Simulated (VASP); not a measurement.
# NiAu3 (Pm-3m) in VASP: single point with PBEsol

Aim: the single point of NiAu3 with PBEsol.

All numbers are computed with VASP 6.6.1; they aren't measurements. Logs are shortened: lines on timing, memory, paths and dates and some standing lists are left out, and cuts for length are marked.

### Step 1. The cell of the first run

Symmetry: Pm-3m, No. 221, cubic system. Conventional cell: a = 4.028 Å, b = 4.028 Å, c = 4.028 Å, α = 90.00°, β = 90.00°, γ = 90.00°. Ni (site symmetry m-3m) has 12 Au at 2.85 Å within 3.8 Å. Within 3.8 Å of Au (site symmetry 4/mmm) lie 4 Ni at 2.85 Å and 8 Au at 2.85 Å. Au (site symmetry 4/mmm) has 4 Ni at 2.85 Å and 8 Au at 2.85 Å within 3.8 Å.

### Step 2. Single point, PBEsol

Contents of INCAR:

```
  ALGO = Normal
  EDIFF = 1E-6
  ENCUT = 600
  GGA = PS
  GGA_COMPAT = F
  ISIF = 2
  ISMEAR = -1
  LASPH = T
  LCHARG = F
  LREAL = F
  LWAVE = F
  NBANDS = 53
  NELM = 120
  PREC = Accurate
  SIGMA = 0.1
```

Contents of KPOINTS:

```
k-points
0
Gamma
  7 7 3
```

Contents of POSCAR:

```
NiAu3
1.0
    4.0281680000      0.0000000000      0.0000000000
    0.0000000000      4.0281680000      0.0000000000
    0.0000000000      0.0000000000      8.0563360000
Ni Au
2 6
Direct
    0.0000000000      0.0000000000      0.0000000000
    0.0000000000      0.0000000000      0.5000000000
    0.5000000000      0.0000000000      0.2500000000
    0.0000000000      0.5000000000      0.2500000000
    0.5000000000      0.5000000000      0.0000000000
    0.5000000000      0.0000000000      0.7500000000
    0.0000000000      0.5000000000      0.7500000000
    0.5000000000      0.5000000000      0.5000000000
```

Potentials or basis: VASP PAW PBE potentials, release 64 (Ni, Au).

Command:

```console
$ cat potpaw_PBE.64/Ni/POTCAR potpaw_PBE.64/Au/POTCAR > POTCAR
$ mpirun -np 1 vasp_std > vasp.out
```

OUTCAR:

```text
EDIFF = 1E-6
   ENCUT = 600
   GGA = PS
   ISIF = 2
   ISMEAR = -1
   LASPH = T
   LREAL = F
   NELM = 120
   PREC = Accurate

 ion  position               nearest neighbor table
   1  0.000  0.000  0.000-   3 2.85   4 2.85   5 2.85   6 2.85   7 2.85   4 2.85   5 2.85   7 2.85
                             3 2.85   5 2.85   6 2.85   5 2.85
   2  0.000  0.000  0.500-   3 2.85   4 2.85   6 2.85   7 2.85   8 2.85   4 2.85   7 2.85   8 2.85
                             3 2.85   6 2.85   8 2.85   8 2.85
   3  0.500  0.000  0.250-   1 2.85   2 2.85   4 2.85   5 2.85   8 2.85   4 2.85   5 2.85   8 2.85
                             1 2.85   2 2.85   4 2.85   4 2.85
   4  0.000  0.500  0.250-   1 2.85   2 2.85   3 2.85   5 2.85   8 2.85   1 2.85   2 2.85   3 2.85
                             3 2.85   5 2.85   8 2.85   3 2.85
   5  0.500  0.500  0.000-   1 2.85   3 2.85   4 2.85   6 2.85   7 2.85   1 2.85   3 2.85   6 2.85
                             1 2.85   4 2.85   7 2.85   1 2.85
   6  0.500  0.000  0.750-   1 2.85   2 2.85   5 2.85   7 2.85   8 2.85   5 2.85   7 2.85   8 2.85
                             1 2.85   2 2.85   7 2.85   7 2.85
   7  0.000  0.500  0.750-   1 2.85   2 2.85   5 2.85   6 2.85   8 2.85   1 2.85   2 2.85   6 2.85
                             5 2.85   6 2.85   8 2.85   6 2.85
   8  0.500  0.500  0.500-   2 2.85   3 2.85   4 2.85   6 2.85   7 2.85   2 2.85   3 2.85   6 2.85
                             2 2.85   4 2.85   7 2.85   2 2.85

  LATTYP: Found a simple tetragonal cell.
 ALAT       =     4.0281680000
 C/A-ratio  =     2.0000000000

  Lattice vectors:

 A1 = (   4.0281680000,   0.0000000000,   0.0000000000)
 A2 = (   0.0000000000,   4.0281680000,   0.0000000000)
 A3 = (   0.0000000000,   0.0000000000,   8.0563360000)

Analysis of symmetry for initial positions (statically):
=====================================================================
 Subroutine PRICEL returns following result:

  LATTYP: Found a simple cubic cell.
 ALAT       =     4.0281680000

  Lattice vectors:

 A1 = (   4.0281680000,   0.0000000000,   0.0000000000)
 A2 = (   0.0000000000,   4.0281680000,   0.0000000000)
 A3 = (   0.0000000000,   0.0000000000,   4.0281680000)

   2 primitive cells build up your supercell.

 Routine SETGRP: Setting up the symmetry group for a
 simple tetragonal supercell.

 Subroutine GETGRP returns: Found 16 space group operations
 (whereof 16 operations were pure point group operations)
 out of a pool of 16 trial point group operations.
[... 126 lines left out ...]
   EDIFFG = 0.1E-04   stopping-criterion for IOM
   NSW    =      0    number of steps for IOM
   IBRION =     -1    ionic relax: 0-MD 1-quasi-New 2-CG
   NFREE  =      0    steps in history (QN), initial steepest desc. (CG)
   ISIF   =      2    stress and relaxation
   ISYM   =      2    0-nonsym 1-usesym 2-fastsym
   POTIM  = 0.5000    time-step for ionic-motion
   TEBEG  =    0.0;   TEEND  =   0.0 temperature during run
   PSTRESS=    0.0 pullay stress
   NELECT =      86.0000    total number of electrons
   NUPDOWN=      -1.0000    fix difference up-down
   EMIN   =  10.00;   EMAX   =-10.00  energy-range for DOS
   EFERMI =   0.00;   METHOD = LEGACY
   ISMEAR =    -1;   SIGMA  =   0.10  broadening in eV -4-tet -1-fermi 0-gaus
   EFERMI_NEDOS =   21; number of points for ismear=-14 and -15
   IALGO  =     38    algorithm
   IMIX   =      4    mixing-type and parameters
     AMIX     =   0.40;   BMIX     =  1.00
     AMIX_MAG =   1.60;   BMIX_MAG =  1.00
  volume/ion in A,a.u.               =      16.34       110.27
  Fermi-wavevector in a.u.,A,eV,Ry     =   1.423825  2.690640 27.582803  2.027279
  Thomas-Fermi vector in A             =   2.544382
   LORBIT       =      0    0 simple, 1 ext, 2 COOP (PROOUT), +10 PAW based schemes
   GGA     = PS    functional components
   LHFCALC =     F    Hartree Fock is set to
   AEXX    =    0.0000 exact exchange contribution
   IVDW    =     0    specifies the selected vdW correction
   LEPSILON=     F    determine dielectric tensor
   LRPA    =     F    only Hartree local field effects (RPA)
 non-spin polarized calculation
  energy-cutoff  :      600.00
  volume of cell :      130.72
 maximum number of plane-waves:      4404
   NGX = 17   NGY = 17   NGZ = 33

 number of electron      86.0000020 magnetization

 Free energy of the ion-electron system (eV)
  ---------------------------------------------------
  ext. energy  EPLUGINS =         0.00000000
  ---------------------------------------------------
  free energy    TOTEN  =       -35.06162456 eV

  energy without entropy =      -34.84311477  energy(sigma->0) =      -34.95236966

 E-fermi :   8.3779     XC(G=0): -12.6688

 val. band max:        8.3682616606   @ k =   0.4286   0.2857   0.3333
 cond. band min:       8.5332845875   @ k =   0.2857   0.1429   0.3333
 fundamental gap:      0.1650229270
 Fermi energy:         8.3779481374

 k-point     1 :       0.0000    0.0000    0.0000
  band No.  band energies     occupation
      1      -0.9282      2.00000
      2       1.0341      2.00000
      3       1.4875      2.00000
      4       2.1480      2.00000
      5       2.2429      2.00000
      6       2.2471      2.00000
[... 1109 lines left out ...]
     52      13.7412      0.00000
     53      14.5439      0.00000

------------------------ aborting loop because EDIFF is reached ----------------------------------------

  FORCE on cell =-STRESS in cart. coord.  units (eV):
  Direction    XX          YY          ZZ          XY          YZ          ZX
  --------------------------------------------------------------------------------------
  -------------------------------------------------------------------------------------
  Total       -7.4787380     -7.4787380     -7.1627679      0.0000000      0.0000000     -0.0000000
  in kB      -91.6613353    -91.6613353    -87.7887250      0.0000000      0.0000000     -0.0000000
  external PRESSURE =     -90.3704652 kB  Pullay stress =       0.0000000 kB

 VOLUME and BASIS-vectors are now :
 -----------------------------------------------------------------------------
  energy-cutoff  :      600.00
  volume of cell :      130.72
      direct lattice vectors                 reciprocal lattice vectors
     4.028168000  0.000000000  0.000000000     0.248251811  0.000000000  0.000000000
     0.000000000  4.028168000  0.000000000     0.000000000  0.248251811  0.000000000
     0.000000000  0.000000000  8.056336000     0.000000000  0.000000000  0.124125905

 POSITION                                       TOTAL-FORCE (eV/Angst)
 -----------------------------------------------------------------------------------
      0.00000      0.00000      0.00000        -0.000000      0.000000      0.000000
      0.00000      0.00000      4.02817        -0.000000      0.000000      0.000000
      2.01408      0.00000      2.01408         0.000000      0.000000      0.000000
      0.00000      2.01408      2.01408        -0.000000     -0.000000      0.000000
      2.01408      2.01408      0.00000        -0.000000     -0.000000     -0.000000
      2.01408      0.00000      6.04225         0.000000      0.000000      0.000000
      0.00000      2.01408      6.04225        -0.000000     -0.000000      0.000000
      2.01408      2.01408      4.02817        -0.000000     -0.000000     -0.000000
 -----------------------------------------------------------------------------------
    total drift:                                0.000000      0.000000     -0.000000

  FREE ENERGIE OF THE ION-ELECTRON SYSTEM (eV)
  ---------------------------------------------------
  free  energy   TOTEN  =       -35.0616245607 eV

  energy  without entropy=      -34.8431147680  energy(sigma->0) =      -34.95236966
```

OSZICAR:

```text
N       E                     dE             d eps       ncg     rms          rms(c)
DAV:   1     0.821615644238E+03    0.82162E+03   -0.44549E+04  2120   0.198E+03
DAV:   2     0.360349179994E+02   -0.78558E+03   -0.74217E+03  2209   0.457E+02
DAV:   3    -0.360322559625E+02   -0.72067E+02   -0.66909E+02  2259   0.136E+02
DAV:   4    -0.386117632329E+02   -0.25795E+01   -0.25455E+01  2382   0.273E+01
DAV:   5    -0.386773819227E+02   -0.65619E-01   -0.65530E-01  2683   0.418E+00    0.238E+01
DAV:   6    -0.359727791905E+02    0.27046E+01   -0.15536E+01  2321   0.297E+01    0.152E+01
DAV:   7    -0.417049986291E+02   -0.57322E+01   -0.44096E+01  2894   0.705E+01    0.357E+01
DAV:   8    -0.350695524895E+02    0.66354E+01   -0.68627E+00  2839   0.274E+01    0.670E+00
DAV:   9    -0.351033291404E+02   -0.33777E-01   -0.31602E-01  2277   0.338E+00    0.306E+00
DAV:  10    -0.350630424361E+02    0.40287E-01   -0.21152E-01  2981   0.363E+00    0.452E-01
DAV:  11    -0.350617066032E+02    0.13358E-02   -0.65458E-03  3093   0.667E-01    0.131E-01
DAV:  12    -0.350616391441E+02    0.67459E-04   -0.74279E-04  3051   0.209E-01    0.471E-02
DAV:  13    -0.350616250111E+02    0.14133E-04   -0.82471E-05  2613   0.782E-02    0.121E-02
DAV:  14    -0.350616245607E+02    0.45042E-06   -0.79720E-06  2205   0.204E-02
   1 F= -.35061625E+02 E0= -.34952370E+02  d E =-.218510E+00
```

It took 5.6 min on 1 thread of Intel Xeon 8259CL, shared host; peak memory 0.32 GiB.

What came out:

| Property | Result |
| --- | --- |
| Free energy | -35.0616 eV |
| Pressure | -9.0 GPa |
| Band gap on the k mesh | zero (bands 43 and 44 overlap by 0.94 eV) |

Levels at points of the mesh, in eV from the Fermi level:
```
           k point  band 39  band 40  band 41  band 42  band 43  band 44  band 45  band 46  band 47  band 48
(0.00, 0.00, 0.00)    -0.34    -0.12    -0.11    -0.11    -0.11     1.43     1.43     1.43     5.58     5.87
```

Caveat: the cell stands under tension; the PAW data sets were made with another functional, which shifts forces and pressure a little; spin-orbit coupling is left out, which moves the levels of the heavy elements. Spin polarisation is off, so any magnetic state and its effect on volume and gap are missing.

The gap in the log of VASP goes by the Fermi energy; the results here count the filled bands.